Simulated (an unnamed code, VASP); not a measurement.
# TiAl: VASP beside the unnamed code, part 2 of 2

Aim: how closely do two programs agree when they are given the same cell, functional and k mesh? The cell is taken from a series of runs on this material, whose earlier steps may have relaxed, scaled, displaced or heated it; both programs get it as it stands.

VASP 6.6.1 and the unnamed code.

So far: The structure; the unnamed code: zone-centre phonons, PBEsol.

### 3. VASP: zone-centre phonons, PBEsol

Level of this step: PBEsol; plane waves and PAW (Ti_sv, Al) (VASP).

The same cell, functional, mesh and smearing now go to VASP, with its own data sets.

Lines of VASP's logs that name or quote its potential files are left out.

Input file INCAR:

```
SYSTEM = TiAl
PREC = Accurate
ENCUT = 500
EDIFF = 1E-08
NELM = 120
ISMEAR = 1
SIGMA = 0.2
LREAL = .FALSE.
ALGO = Normal
GGA = PS
NBANDS = 13
LASPH = .TRUE.
LORBIT = 11
LWAVE = .FALSE.
LCHARG = .FALSE.
ISIF = 2
IBRION = 8
GGA_COMPAT = .FALSE.
KPAR = 2
```

Input file POSCAR:

```
TiAl
1.0
    3.1237948290      0.0000000000      0.0000000000
    0.0000000000      3.1237948290      0.0000000000
    0.0000000000      0.0000000000      3.1237948290
Ti Al
1 1
Direct
    0.5000000000      0.5000000000      0.5000000000
    0.0000000000      0.0000000000      0.0000000000
```

Input file KPOINTS:

```
Automatic mesh
0
Gamma
16 16 16
0 0 0
```

The projector-augmented-wave data sets are Ti_sv and Al (PBE family, release 64).

Launch:

```
$ mpirun -np 2 vasp_std
```

Numbers of over 12 decimals in the logs are rounded to 6 here.

The program printed:

```text
[banner, memory and clock lines left out]
running    2 mpi-ranks, on    1 nodes
 distrk:  each k-point on    1 cores,    2 groups
 distr:  one band on    1 cores,    1 groups

 POSCAR found type information on POSCAR TiAl
 POSCAR found :  2 types and       2 ions
|                                                                             |
|               ----> ADVICE to this user running VASP <----                  |
|                                                                             |
|     You enforced a specific xc type in the INCAR file but a different       |
|     [... a line on the potential file left out ...]
|     I HOPE YOU KNOW WHAT YOU ARE DOING!                                     |
|                                                                             |

 LDA part: xc-table for (Slater+PW92), standard interpolation
 POSCAR, INCAR and KPOINTS ok, starting setup
 FFT: planning ... GRIDC
 FFT: planning ... GRID_SOFT
 FFT: planning ... GRID
 WAVECAR not read
 entering main loop
       N       E                     dE             d eps       ncg     rms          rms(c)
DAV:   1     0.107710459014E+03    0.10771E+03   -0.71602E+03  4290   0.114E+03
DAV:   2    -0.460424698837E+01   -0.11231E+03   -0.10865E+03  4385   0.321E+02
DAV:   3    -0.139282381372E+02   -0.93240E+01   -0.90691E+01  7559   0.813E+01
DAV:   4    -0.146211722070E+02   -0.69293E+00   -0.69085E+00  5327   0.170E+01
DAV:   5    -0.146402647632E+02   -0.19093E-01   -0.19087E-01  5976   0.297E+00    0.107E+01
DAV:   6    -0.130088800652E+02    0.16314E+01   -0.65874E+00  4958   0.334E+01    0.284E+00
DAV:   7    -0.129662867573E+02    0.42593E-01   -0.44698E-01  4932   0.831E+00    0.188E+00
DAV:   8    -0.129573557578E+02    0.89310E-02   -0.56376E-02  5520   0.242E+00    0.506E-01
DAV:   9    -0.129555088685E+02    0.18469E-02   -0.11692E-02  5049   0.145E+00    0.186E-01
DAV:  10    -0.129556192818E+02   -0.11041E-03   -0.32280E-04  4980   0.209E-01    0.962E-02
DAV:  11    -0.129556174408E+02    0.18411E-05   -0.31987E-04  5436   0.207E-01    0.121E-02
DAV:  12    -0.129556180176E+02   -0.57684E-06   -0.15040E-05  4982   0.365E-02    0.104E-02
DAV:  13    -0.129556173682E+02    0.64945E-06   -0.17377E-06  5093   0.157E-02    0.517E-03
DAV:  14    -0.129556175091E+02   -0.14093E-06   -0.54990E-07  5726   0.439E-03    0.325E-03
DAV:  15    -0.129556174418E+02    0.67315E-07   -0.50320E-08  4575   0.256E-03    0.176E-03
DAV:  16    -0.129556173958E+02    0.45949E-07   -0.38288E-08  5239   0.206E-03    0.190E-04
DAV:  17    -0.129556173980E+02   -0.21855E-08   -0.16840E-09  2305   0.377E-04
   1 F= -.12955617E+02 E0= -.12954650E+02  d E =-.290075E-02
 Linear response reoptimize wavefunctions to high precision
DAV:   1    -0.129556173950E+02    0.30429E-08   -0.76299E-10  3206   0.249E-04
DAV:   2    -0.129556173950E+02   -0.16826E-10   -0.13986E-10  2270   0.930E-05
 Linear response DOF=           2
 Linear response progress:
  Degree of freedom:   1/  2
       N       E                     dE             d eps       ncg     rms          rms(c)
RMM:   1    -0.677306355471E+00   -0.67731E+00    0.19720E+01 10772   0.155E+02
RMM:   2    -0.627393820064E+00    0.49913E-01   -0.37052E-01 17318   0.513E+00    0.213E-01
RMM:   3    -0.625878484572E+00    0.15153E-02   -0.19563E-02 19611   0.126E+00    0.103E-01
RMM:   4    -0.626597460175E+00   -0.71898E-03   -0.14770E-02 22107   0.598E-01    0.277E-02
RMM:   5    -0.628011648377E+00   -0.14142E-02   -0.96890E-04 22305   0.174E-01    0.988E-03
RMM:   6    -0.628346941135E+00   -0.33529E-03   -0.23729E-04 23075   0.689E-02    0.496E-03
RMM:   7    -0.628583821660E+00   -0.23688E-03   -0.30965E-05 22694   0.255E-02    0.107E-03
RMM:   8    -0.628578650130E+00    0.51715E-05   -0.11930E-05 23982   0.113E-02    0.252E-04
RMM:   9    -0.628587225238E+00   -0.85751E-05   -0.53356E-06 23886   0.487E-03    0.136E-04
RMM:  10    -0.628592497130E+00   -0.52719E-05   -0.42154E-06 24119   0.280E-03    0.537E-05
RMM:  11    -0.628593382643E+00   -0.88551E-06   -0.29444E-06 24739   0.170E-03    0.243E-05
RMM:  12    -0.628592628029E+00    0.75461E-06   -0.19670E-06 24273   0.118E-03    0.213E-05
RMM:  13    -0.628592590080E+00    0.37949E-07   -0.18084E-06 25536   0.883E-04    0.292E-05
RMM:  14    -0.628592332004E+00    0.25808E-06   -0.14805E-06 22983   0.715E-04    0.405E-05
RMM:  15    -0.628592824585E+00   -0.49258E-06   -0.12190E-06 21805   0.594E-04    0.330E-05
RMM:  16    -0.628592877873E+00   -0.53288E-07   -0.10330E-06 23530   0.498E-04    0.344E-05
RMM:  17    -0.628592936863E+00   -0.58990E-07   -0.85592E-07 22751   0.426E-04    0.358E-05
 first order change of Fermi-energy   0.16790E-02
 force on displaced ion       1 direction 1 :  -7.293   0.000  -0.000
 Linear response progress:
  Degree of freedom:   2/  2
       N       E                     dE             d eps       ncg     rms          rms(c)
RMM:   1    -0.600915148679E-02   -0.60092E-02    0.13217E-03 17935   0.119E+00
RMM:   2    -0.595108377479E-02    0.58068E-04   -0.81500E-04 20177   0.198E-01    0.551E-02
RMM:   3    -0.597822111910E-02   -0.27137E-04   -0.20809E-04 20879   0.888E-02    0.287E-02
RMM:   4    -0.610037210983E-02   -0.12215E-03   -0.85916E-05 21084   0.589E-02    0.645E-03
RMM:   5    -0.610586103703E-02   -0.54889E-05   -0.11479E-05 22096   0.235E-02    0.223E-03
RMM:   6    -0.611115533087E-02   -0.52943E-05   -0.24774E-06 23864   0.932E-03    0.698E-04
RMM:   7    -0.611053495817E-02    0.62037E-06   -0.36792E-07 23168   0.343E-03    0.250E-04
RMM:   8    -0.611101218437E-02   -0.47723E-06   -0.84685E-08 23061   0.147E-03    0.117E-04
RMM:   9    -0.611111363965E-02   -0.10146E-06   -0.12513E-08 23789   0.657E-04    0.510E-05
RMM:  10    -0.611097945918E-02    0.13418E-06   -0.81914E-09 23261   0.285E-04    0.141E-05
RMM:  11    -0.611097985267E-02   -0.39349E-09   -0.11651E-09 25254   0.108E-04    0.195E-05
 first order change of Fermi-energy  -0.35478E-03
 force on displaced ion       2 direction 1 :  -7.292   0.000  -0.000
 Linear response finished
```

Hardware: 2 MPI ranks of AMD EPYC 9R45 (Zen 5), shared host.

From OUTCAR (step 3):

```text
ion  position               nearest neighbor table
   1  0.500  0.500  0.500-   2 2.71   2 2.71   2 2.71   2 2.71   2 2.71   2 2.71   2 2.71   2 2.71

  LATTYP: Found a simple cubic cell.
 ALAT       =     3.1237948290

 Subroutine GETGRP returns: Found 48 space group operations
 (whereof 48 operations were pure point group operations)

The static configuration has the point symmetry O_h .

 Found    165 irreducible k-points:

   k-points           NKPTS =    165   k-points in BZ     NKDIM =    165   number of bands    NBANDS=     13

   dimension x,y,z NGX =    24 NGY =   24 NGZ =   24
   dimension x,y,z NGXF=    48 NGYF=   48 NGZF=   48

   ENCUT  =  500.0 eV  36.75 Ry    6.06 a.u.   5.70  5.70  5.70*2*pi/ulx,y,z

   NELECT =      15.0000    total number of electrons

 k-points in reciprocal lattice and weights: Automatic mesh
   0.00000000  0.00000000  0.00000000       0.000
   0.06250000  0.00000000  0.00000000       0.001
   0.12500000  0.00000000  0.00000000       0.001
   0.18750000  0.00000000  0.00000000       0.001
   0.25000000  0.00000000  0.00000000       0.001
   0.31250000  0.00000000  0.00000000       0.001
   0.37500000  0.00000000  0.00000000       0.001
   0.43750000  0.00000000  0.00000000       0.001
   0.50000000  0.00000000  0.00000000       0.001
[...]
0.50000000  0.50000000  0.43750000       0.001
   0.50000000  0.50000000  0.50000000       0.000

 average (electrostatic) potential at core
       1 -71.2699       2 -70.4414

  Total        0.7426775      0.7426775      0.7426775     -0.0000000     -0.0000000      0.0000000
  in kB       39.0358210     39.0358210     39.0358210     -0.0000000     -0.0000000      0.0000000
  external PRESSURE =      39.0358210 kB  Pullay stress =       0.0000000 kB

  energy-cutoff  :      500.00
  volume of cell :       30.48
      direct lattice vectors                 reciprocal lattice vectors
     3.123794829  0.000000000  0.000000000     0.320123457  0.000000000  0.000000000
     0.000000000  3.123794829  0.000000000     0.000000000  0.320123457  0.000000000
     0.000000000  0.000000000  3.123794829     0.000000000  0.000000000  0.320123457

 POSITION                                       TOTAL-FORCE (eV/Angst)
 -----------------------------------------------------------------------------------
      1.56190      1.56190      1.56190         0.000000      0.000000      0.000000
      0.00000      0.00000      0.00000         0.000000      0.000000      0.000000
 -----------------------------------------------------------------------------------
    total drift:                                0.000000     -0.000000     -0.000000

 Eigenvectors and eigenvalues of the dynamical matrix
 ----------------------------------------------------

   1 f  =   10.162538 THz    63.853109 2PiTHz  338.985775 cm-1    42.028861 meV
             X         Y         Z           dx          dy          dz
      1.561897  1.561897  1.561897     0.000000    0.600370    0.000000
      0.000000  0.000000  0.000000    -0.000000   -0.799722    0.000000

   2 f  =   10.162538 THz    63.853109 2PiTHz  338.985775 cm-1    42.028861 meV
             X         Y         Z           dx          dy          dz
      1.561897  1.561897  1.561897    -0.600370    0.000000    0.000000
      0.000000  0.000000  0.000000     0.799722   -0.000000    0.000000

   3 f  =   10.162538 THz    63.853109 2PiTHz  338.985775 cm-1    42.028861 meV
             X         Y         Z           dx          dy          dz
      1.561897  1.561897  1.561897    -0.000000    0.000000   -0.600370
      0.000000  0.000000  0.000000    -0.000000    0.000000    0.799722

   4 f/i=    0.000313 THz     0.001968 2PiTHz    0.010450 cm-1     0.001296 meV
             X         Y         Z           dx          dy          dz
      1.561897  1.561897  1.561897     0.512937    0.471109   -0.393074
      0.000000  0.000000  0.000000     0.385074    0.353672   -0.295090

   5 f/i=    0.000313 THz     0.001968 2PiTHz    0.010450 cm-1     0.001296 meV
             X         Y         Z           dx          dy          dz
      1.561897  1.561897  1.561897     0.613546   -0.390976    0.332045
      0.000000  0.000000  0.000000     0.460603   -0.293515    0.249274

   6 f/i=    0.000313 THz     0.001968 2PiTHz    0.010450 cm-1     0.001296 meV
             X         Y         Z           dx          dy          dz
      1.561897  1.561897  1.561897    -0.003435    0.514538    0.612204
      0.000000  0.000000  0.000000    -0.002578    0.386276    0.459596

 ELASTIC MODULI CONTR FROM IONIC RELAXATION (kBar)
 Direction    XX          YY          ZZ          XY          YZ          ZX
 --------------------------------------------------------------------------------
 XX           0.0000      0.0000      0.0000      0.0000      0.0000      0.0000
 YY           0.0000      0.0000      0.0000      0.0000      0.0000      0.0000
 ZZ           0.0000      0.0000      0.0000      0.0000      0.0000      0.0000
 XY           0.0000      0.0000      0.0000      0.0000      0.0000      0.0000
 YZ           0.0000      0.0000      0.0000      0.0000      0.0000      0.0000
 ZX           0.0000      0.0000      0.0000      0.0000      0.0000      0.0000
 --------------------------------------------------------------------------------
```

### 4. Side by side

Known differences besides the potentials themselves: VASP's run holds the zone centre alone; the cutoff is 420 eV in the unnamed code and 500 eV in VASP; the unnamed code makes its cores anew for this functional, VASP keeps those of its PBE data sets. Total energies have different zeros and are not compared.

The two programs side by side:

| quantity | unnamed code | VASP | difference |
| --- | --- | --- | --- |
| optical mode 1 to 3 (cm⁻¹) | 338.6 | 339.0 | -0.13 % |

Modes are paired by rising frequency, not by their patterns, so a pair may set unlike modes beside each other; they are those without the splitting of longitudinal modes.

### 5. What came out

```
r.m.s. difference of the optical zone-centre modes, each program's sorted by frequency (zone-centre phonons, PBEsol) : 0.43 cm⁻¹
```

The r.m.s. difference of the optical zone-centre modes, each program's sorted by frequency is 0.43 cm⁻¹ (zone-centre phonons, PBEsol). Such differences can come from data sets, numerical settings and the points named under the comparisons, not from the functional's error against experiment.

[Lines on the potential files, build, host, timing and source positions are cut from VASP's logs without a mark.]

[Logs are printed without paths, hosts, clocks, repeated set-up lines and the standing remarks that a program may print on its own settings, such as how far it seeks lower states.]

[Hosts, paths, dates, database ids (printed as entryN), source tags and the programs' standing remarks are cut or masked in the printed files.]

[VASP runs that did not converge can be left out without a line of their own.]
